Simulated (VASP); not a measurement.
# TlS (Pm-3m) in VASP: a series of runs

Runs on TlS. Level: PBE. Tasks: single point.

All numbers are computed with VASP 6.6.1; they aren't measurements. Logs are shortened: lines on timing, memory, paths and dates and some standing lists are left out, and cuts for length are marked.

### Step 1. Starting point

It takes space group Pm-3m (No. 221, cubic). Conventional cell: a = 3.596 Å, b = 3.596 Å, c = 3.596 Å, α = 90.00°, β = 90.00°, γ = 90.00°. Tl (site symmetry m-3m) is surrounded by 8 S at 3.11 Å. S (site symmetry m-3m) has 8 Tl at 3.11 Å as nearest neighbours.

The cell comes from a database or a generator and needn't be the stable form of this composition.

### Step 2. Single point, PBE

File INCAR:

```
SYSTEM = TlS
ALGO = Normal
EDIFF = 1E-6
ENCUT = 500
GGA = PE
ISIF = 2
ISMEAR = 0
LASPH = .TRUE.
LCHARG = .FALSE.
LREAL = .FALSE.
LWAVE = .FALSE.
NELM = 80
PREC = Accurate
SIGMA = 0.02
```

File KPOINTS:

```
k-points
0
G
  4 4 4
  0 0 0
```

File POSCAR:

```
TlS
1.0
    3.5956350000      0.0000000000      0.0000000000
    0.0000000000      3.5956350000      0.0000000000
    0.0000000000      0.0000000000      3.5956350000
Tl S
1 1
Direct
    0.5000000000      0.5000000000      0.5000000000
    0.0000000000      0.0000000000      0.0000000000
```

Potentials or basis: VASP PAW PBE potentials, release 64 (Tl_d_GW, S_GW).

On the command line:

```
cat potpaw_PBE.64/Tl_d_GW/POTCAR potpaw_PBE.64/S_GW/POTCAR > POTCAR
mpirun -np 1 vasp_std > vasp.out
```

OUTCAR:

```text
SYSTEM = TlS
   EDIFF = 1E-6
   ENCUT = 500
   GGA = PE
   ISIF = 2
   ISMEAR = 0
   LASPH = .TRUE.
   LREAL = .FALSE.
   NELM = 80
   PREC = Accurate

 ion  position               nearest neighbor table
   1  0.500  0.500  0.500-
   2  0.000  0.000  0.000-

  LATTYP: Found a simple cubic cell.
 ALAT       =     3.5956350000

  Lattice vectors:

 A1 = (   3.5956350000,   0.0000000000,   0.0000000000)
 A2 = (   0.0000000000,   3.5956350000,   0.0000000000)
 A3 = (   0.0000000000,   0.0000000000,   3.5956350000)

Analysis of symmetry for initial positions (statically):
=====================================================================
 Subroutine PRICEL returns:
 Original cell was already a primitive cell.

 Routine SETGRP: Setting up the symmetry group for a
 simple cubic supercell.

 Subroutine GETGRP returns: Found 48 space group operations
 (whereof 48 operations were pure point group operations)
 out of a pool of 48 trial point group operations.

The static configuration has the point symmetry O_h .

Analysis of symmetry for dynamics (positions and initial velocities):
=====================================================================
 Subroutine PRICEL returns:
 Original cell was already a primitive cell.

 Routine SETGRP: Setting up the symmetry group for a
 simple cubic supercell.

 Subroutine GETGRP returns: Found 48 space group operations
 (whereof 48 operations were pure point group operations)
 out of a pool of 48 trial point group operations.

The dynamic configuration has the point symmetry O_h .

 Subroutine INISYM returns: Found 48 space group operations
 (whereof 48 operations are pure point group operations),
 and found     1 'primitive' translations

----------------------------------------------------------------------------------------

                                     Primitive cell

  volume of cell :      46.4865

  direct lattice vectors                    reciprocal lattice vectors
     3.595635000  0.000000000  0.000000000     0.278114992  0.000000000  0.000000000
     0.000000000  3.595635000  0.000000000     0.000000000  0.278114992  0.000000000
     0.000000000  0.000000000  3.595635000     0.000000000  0.000000000  0.278114992

  length of vectors
     3.595635000  3.595635000  3.595635000     0.278114992  0.278114992  0.278114992

  position of ions in fractional coordinates (direct lattice)
     0.500000000  0.500000000  0.500000000
     0.000000000  0.000000000  0.000000000

  ion indices of the primitive-cell ions
   primitive index   ion index
                 1           1
                 2           2

----------------------------------------------------------------------------------------

 KPOINTS: k-points

Automatic generation of k-mesh.
 Grid dimensions read from file:
 generate k-points for:    4    4    4

 Generating k-lattice:

  Cartesian coordinates                     Fractional coordinates (reciprocal lattice)
     0.069528748  0.000000000  0.000000000     0.250000000  0.000000000  0.000000000
     0.000000000  0.069528748  0.000000000     0.000000000  0.250000000  0.000000000
     0.000000000  0.000000000  0.069528748     0.000000000  0.000000000  0.250000000

  Length of vectors
     0.069528748  0.069528748  0.069528748

  Shift w.r.t. Gamma in fractional coordinates (k-lattice)
     0.000000000  0.000000000  0.000000000

 Subroutine IBZKPT returns following result:
 ===========================================

 Found     10 irreducible k-points:

 Following reciprocal coordinates:
            Coordinates               Weight
  0.000000  0.000000  0.000000      1.000000
  0.250000  0.000000  0.000000      6.000000
  0.500000  0.000000  0.000000      3.000000
  0.250000  0.250000  0.000000     12.000000
  0.500000  0.250000  0.000000     12.000000
  0.500000  0.500000  0.000000      3.000000
  0.250000  0.250000  0.250000      8.000000
  0.500000  0.250000  0.250000     12.000000
  0.500000  0.500000  0.250000      6.000000
  0.500000  0.500000  0.500000      1.000000
   k-points           NKPTS =     10   k-points in BZ     NKDIM =     10   number of bands    NBANDS=     14
   number of dos      NEDOS =    301   number of ions     NIONS =      2
   total plane-waves  NPLWV =  21952
   dimension x,y,z NGX =    28 NGY =   28 NGZ =   28
   dimension x,y,z NGXF=    56 NGYF=   56 NGZF=   56
   ions per type =               1   1
   NGX,Y,Z   is equivalent  to a cutoff of  12.95, 12.95, 12.95 a.u.
   NGXF,Y,Z  is equivalent  to a cutoff of  25.89, 25.89, 25.89 a.u.
 SYSTEM =  TlS
   PREC   = accura    normal or accurate (medium, high low for compatibility)
   ISTART =      0    job   : 0-new  1-cont  2-samecut
   ICHARG =      2    charge: 1-file 2-atom 10-const
   ISPIN  =      1    spin polarized calculation?
   LNONCOLLINEAR =      F non collinear calculations
   LSORBIT =      F    spin-orbit coupling
   LASPH  =      T    aspherical Exc in radial PAW
   ENCUT  =  500.0 eV  36.75 Ry    6.06 a.u.   6.56  6.56  6.56*2*pi/ulx,y,z
   NELM   =     80;   NELMIN=  2; NELMDL= -5     # of ELM steps
   EDIFF  = 0.1E-05   stopping-criterion for ELM
   LREAL  =      F    real-space projection
   EDIFFG = 0.1E-04   stopping-criterion for IOM
   NSW    =      0    number of steps for IOM
   IBRION =     -1    ionic relax: 0-MD 1-quasi-New 2-CG
   NFREE  =      0    steps in history (QN), initial steepest desc. (CG)
   ISIF   =      2    stress and relaxation
   ISYM   =      2    0-nonsym 1-usesym 2-fastsym
   POTIM  = 0.5000    time-step for ionic-motion
   TEBEG  =    0.0;   TEEND  =   0.0 temperature during run
   PSTRESS=    0.0 pullay stress
   NELECT =      21.0000    total number of electrons
   NUPDOWN=      -1.0000    fix difference up-down
   EMIN   =  10.00;   EMAX   =-10.00  energy-range for DOS
   EFERMI =   0.00;   METHOD = LEGACY
   ISMEAR =     0;   SIGMA  =   0.02  broadening in eV -4-tet -1-fermi 0-gaus
   EFERMI_NEDOS =   21; number of points for ismear=-14 and -15
   IALGO  =     38    algorithm
   IMIX   =      4    mixing-type and parameters
     AMIX     =   0.40;   BMIX     =  1.00
     AMIX_MAG =   1.60;   BMIX_MAG =  1.00
  volume/ion in A,a.u.               =      23.24       156.85
  Fermi-wavevector in a.u.,A,eV,Ry     =   1.256143  2.373766 21.468560  1.577895
  Thomas-Fermi vector in A             =   2.389865
   LORBIT       =      0    0 simple, 1 ext, 2 COOP (PROOUT), +10 PAW based schemes
   GGA     = PE    functional components
   LHFCALC =     F    Hartree Fock is set to
   AEXX    =    0.0000 exact exchange contribution
   IVDW    =     0    specifies the selected vdW correction
   LEPSILON=     F    determine dielectric tensor
   LRPA    =     F    only Hartree local field effects (RPA)
 non-spin polarized calculation
 Gauss-broadening in eV      SIGMA  =   0.02
  energy-cutoff  :      500.00
  volume of cell :       46.49
 maximum number of plane-waves:      1208
 NGX is ok and might be reduce to    28
   NGX = 13   NGY = 13   NGZ = 13

 number of electron      20.9999997 magnetization

 Free energy of the ion-electron system (eV)
  ---------------------------------------------------
  ext. energy  EPLUGINS =         0.00000000
  ---------------------------------------------------
  free energy    TOTEN  =        -6.16223539 eV

  energy without entropy =       -6.15969586  energy(sigma->0) =       -6.16096563

 E-fermi :   3.1703     XC(G=0): -10.3704

 val. band max:        3.1698640987   @ k =   0.5000   0.2500   0.0000
 cond. band min:       3.1931913207   @ k =   0.5000   0.5000   0.0000
 fundamental gap:      0.0233272220
 Fermi energy:         3.1703162575

 k-point     1 :       0.0000    0.0000    0.0000
  band No.  band energies     occupation
      1    -122.4073      2.00000
      2      -9.4614      2.00000
      3      -7.3213      2.00000
      4      -7.3213      2.00000
      5      -6.9081      2.00000
      6      -6.9081      2.00000
      7      -6.9081      2.00000
      8      -0.8051      2.00000
      9       2.1497      2.00000
     10       2.1497      2.00000
     11       2.1497      2.00000
     12      10.0359      0.00000
     13      10.0359      0.00000
     14      12.4696      0.00000

 k-point     2 :       0.2500    0.0000    0.0000
  band No.  band energies     occupation
      1    -122.4072      2.00000
      2      -9.0534      2.00000
      3      -7.3047      2.00000
      4      -7.1818      2.00000
      5      -6.9881      2.00000
      6      -6.9881      2.00000
      7      -6.9002      2.00000
      8      -2.2038      2.00000
      9       2.6012      2.00000
     10       2.6012      2.00000
     11       2.9975      2.00000
     12       8.5295      0.00000
     13      10.2836      0.00000
     14      10.8241      0.00000

 k-point     3 :       0.5000    0.0000    0.0000
  band No.  band energies     occupation
      1    -122.4072      2.00000
      2      -8.5117      2.00000
      3      -7.2881      2.00000
      4      -7.0790      2.00000
      5      -7.0655      2.00000
      6      -7.0655      2.00000
      7      -6.8923      2.00000
      8      -3.3978      2.00000
      9       3.1473      1.89610
     10       3.1473      1.89610
     11       4.7379      0.00000
     12       5.4992      0.00000
     13       9.4566      0.00000
     14       9.4566      0.00000

 k-point     4 :       0.2500    0.2500    0.0000
  band No.  band energies     occupation
      1    -122.4073      2.00000
      2      -8.8076      2.00000
      3      -7.2377      2.00000
      4      -7.0739      2.00000
      5      -6.9810      2.00000
      6      -6.9637      2.00000
      7      -6.9218      2.00000
      8      -2.1885      2.00000
      9       0.6799      2.00000
     10       2.8732      2.00000
     11       3.9965      0.00000
     12       7.4322      0.00000
     13       9.9634      0.00000
     14      10.7644      0.00000

 k-point     5 :       0.5000    0.2500    0.0000
  band No.  band energies     occupation
      1    -122.4072      2.00000
      2      -8.5693      2.00000
      3      -7.2071      2.00000
      4      -7.0426      2.00000
      5      -6.9566      2.00000
      6      -6.9386      2.00000
      7      -6.7252      2.00000
      8      -2.7222      2.00000
      9       0.9080      2.00000
     10       2.6711      2.00000
     11       3.1699      1.02551
     12       7.5533      0.00000
     13       9.3502      0.00000
     14      10.4309      0.00000

 k-point     6 :       0.5000    0.5000    0.0000
  band No.  band energies     occupation
      1    -122.4073      2.00000
      2      -8.6223      2.00000
      3      -7.1632      2.00000
      4      -7.0196      2.00000
      5      -7.0196      2.00000
      6      -6.7705      2.00000
      7      -6.3091      2.00000
      8      -0.6207      2.00000
      9      -0.5092      2.00000
     10      -0.5092      2.00000
     11       3.1932      0.10577
     12       9.3160      0.00000
     13       9.3160      0.00000
     14      11.6052      0.00000

 k-point     7 :       0.2500    0.2500    0.2500
  band No.  band energies     occupation
      1    -122.4073      2.00000
      2      -8.6066      2.00000
      3      -7.0889      2.00000
      4      -7.0889      2.00000
      5      -7.0401      2.00000
      6      -7.0401      2.00000
      7      -6.7540      2.00000
      8      -2.0045      2.00000
      9       1.2875      2.00000
     10       1.2875      2.00000
     11       3.6571      0.00000
     12       8.2134      0.00000
     13       8.2134      0.00000
     14       9.6190      0.00000

 k-point     8 :       0.5000    0.2500    0.2500
  band No.  band energies     occupation
      1    -122.4073      2.00000
      2      -8.4127      2.00000
      3      -7.1711      2.00000
      4      -7.0633      2.00000
      5      -7.0440      2.00000
      6      -6.8879      2.00000
      7      -6.6095      2.00000
      8      -2.0044      2.00000
      9       0.8909      2.00000
     10       2.1238      2.00000
     11       2.4467      2.00000
     12       6.5328      0.00000
     13       7.5822      0.00000
     14      10.5171      0.00000

 k-point     9 :       0.5000    0.5000    0.2500
  band No.  band energies     occupation
      1    -122.4071      2.00000
      2      -8.2744      2.00000
      3      -7.1554      2.00000
      4      -7.1554      2.00000
      5      -6.9637      2.00000
      6      -6.7667      2.00000
      7      -6.6032      2.00000
      8       0.0129      2.00000
      9       0.2555      2.00000
     10       0.2555      2.00000
     11       2.1986      2.00000
     12       6.8461      0.00000
     13       6.8461      0.00000
     14       7.8341      0.00000

 k-point    10 :       0.5000    0.5000    0.5000
  band No.  band energies     occupation
      1    -122.4073      2.00000
      2      -7.5484      2.00000
      3      -7.2806      2.00000
      4      -7.2806      2.00000
      5      -7.2806      2.00000
      6      -6.7630      2.00000
      7      -6.7630      2.00000
      8       1.2406      2.00000
      9       1.4432      2.00000
     10       1.4432      2.00000
     11       1.4432      2.00000
     12       4.7042      0.00000
     13       4.7042      0.00000
     14       4.7042      0.00000

------------------------ aborting loop because EDIFF is reached ----------------------------------------

  FORCE on cell =-STRESS in cart. coord.  units (eV):
  Direction    XX          YY          ZZ          XY          YZ          ZX
  --------------------------------------------------------------------------------------
  -------------------------------------------------------------------------------------
  Total        0.4737274      0.4737274      0.4737274     -0.0000000      0.0000000     -0.0000000
  in kB       16.3272228     16.3272228     16.3272228     -0.0000000      0.0000000     -0.0000000
  external PRESSURE =      16.3272228 kB  Pullay stress =       0.0000000 kB

 VOLUME and BASIS-vectors are now :
 -----------------------------------------------------------------------------
  energy-cutoff  :      500.00
  volume of cell :       46.49
      direct lattice vectors                 reciprocal lattice vectors
     3.595635000  0.000000000  0.000000000     0.278114992  0.000000000  0.000000000
     0.000000000  3.595635000  0.000000000     0.000000000  0.278114992  0.000000000
     0.000000000  0.000000000  3.595635000     0.000000000  0.000000000  0.278114992

 POSITION                                       TOTAL-FORCE (eV/Angst)
 -----------------------------------------------------------------------------------
      1.79782      1.79782      1.79782         0.000000      0.000000      0.000000
      0.00000      0.00000      0.00000         0.000000      0.000000      0.000000
 -----------------------------------------------------------------------------------
    total drift:                                0.000000      0.000000      0.000000

  FREE ENERGIE OF THE ION-ELECTRON SYSTEM (eV)
  ---------------------------------------------------
  free  energy   TOTEN  =        -6.1622353920 eV

  energy  without entropy=       -6.1596958580  energy(sigma->0) =       -6.16096563
```

It took 5.2 s on 1 thread of AMD EPYC 9R45 (Zen 5), shared host; peak memory 0.14 GiB.

Results:

```
Free energy            : -6.1622 eV
Pressure               : 1.6 GPa
Band gap on the k mesh : none (metal or under the smearing width)
```

Levels at points of the mesh, in eV from the Fermi level:
```tsv
k point	band 9	band 10	band 11	band 12	band 13	band 14
(0.00, 0.00, 0.00)	-1.02	-1.02	-1.02	6.87	6.87	9.30
(0.50, 0.00, 0.00)	-0.02	-0.02	1.57	2.33	6.29	6.29
(0.50, 0.50, 0.00)	-3.68	-3.68	0.02	6.15	6.15	8.43
(0.50, 0.50, 0.50)	-1.73	-1.73	-1.73	1.53	1.53	1.53
```

Caveat: the k mesh is coarse (spacing up to 0.44 Å⁻¹), so the values aren't converged. The run has no spin-orbit coupling, so splittings on Tl are missing.

(Continued in part 2 of 2.)
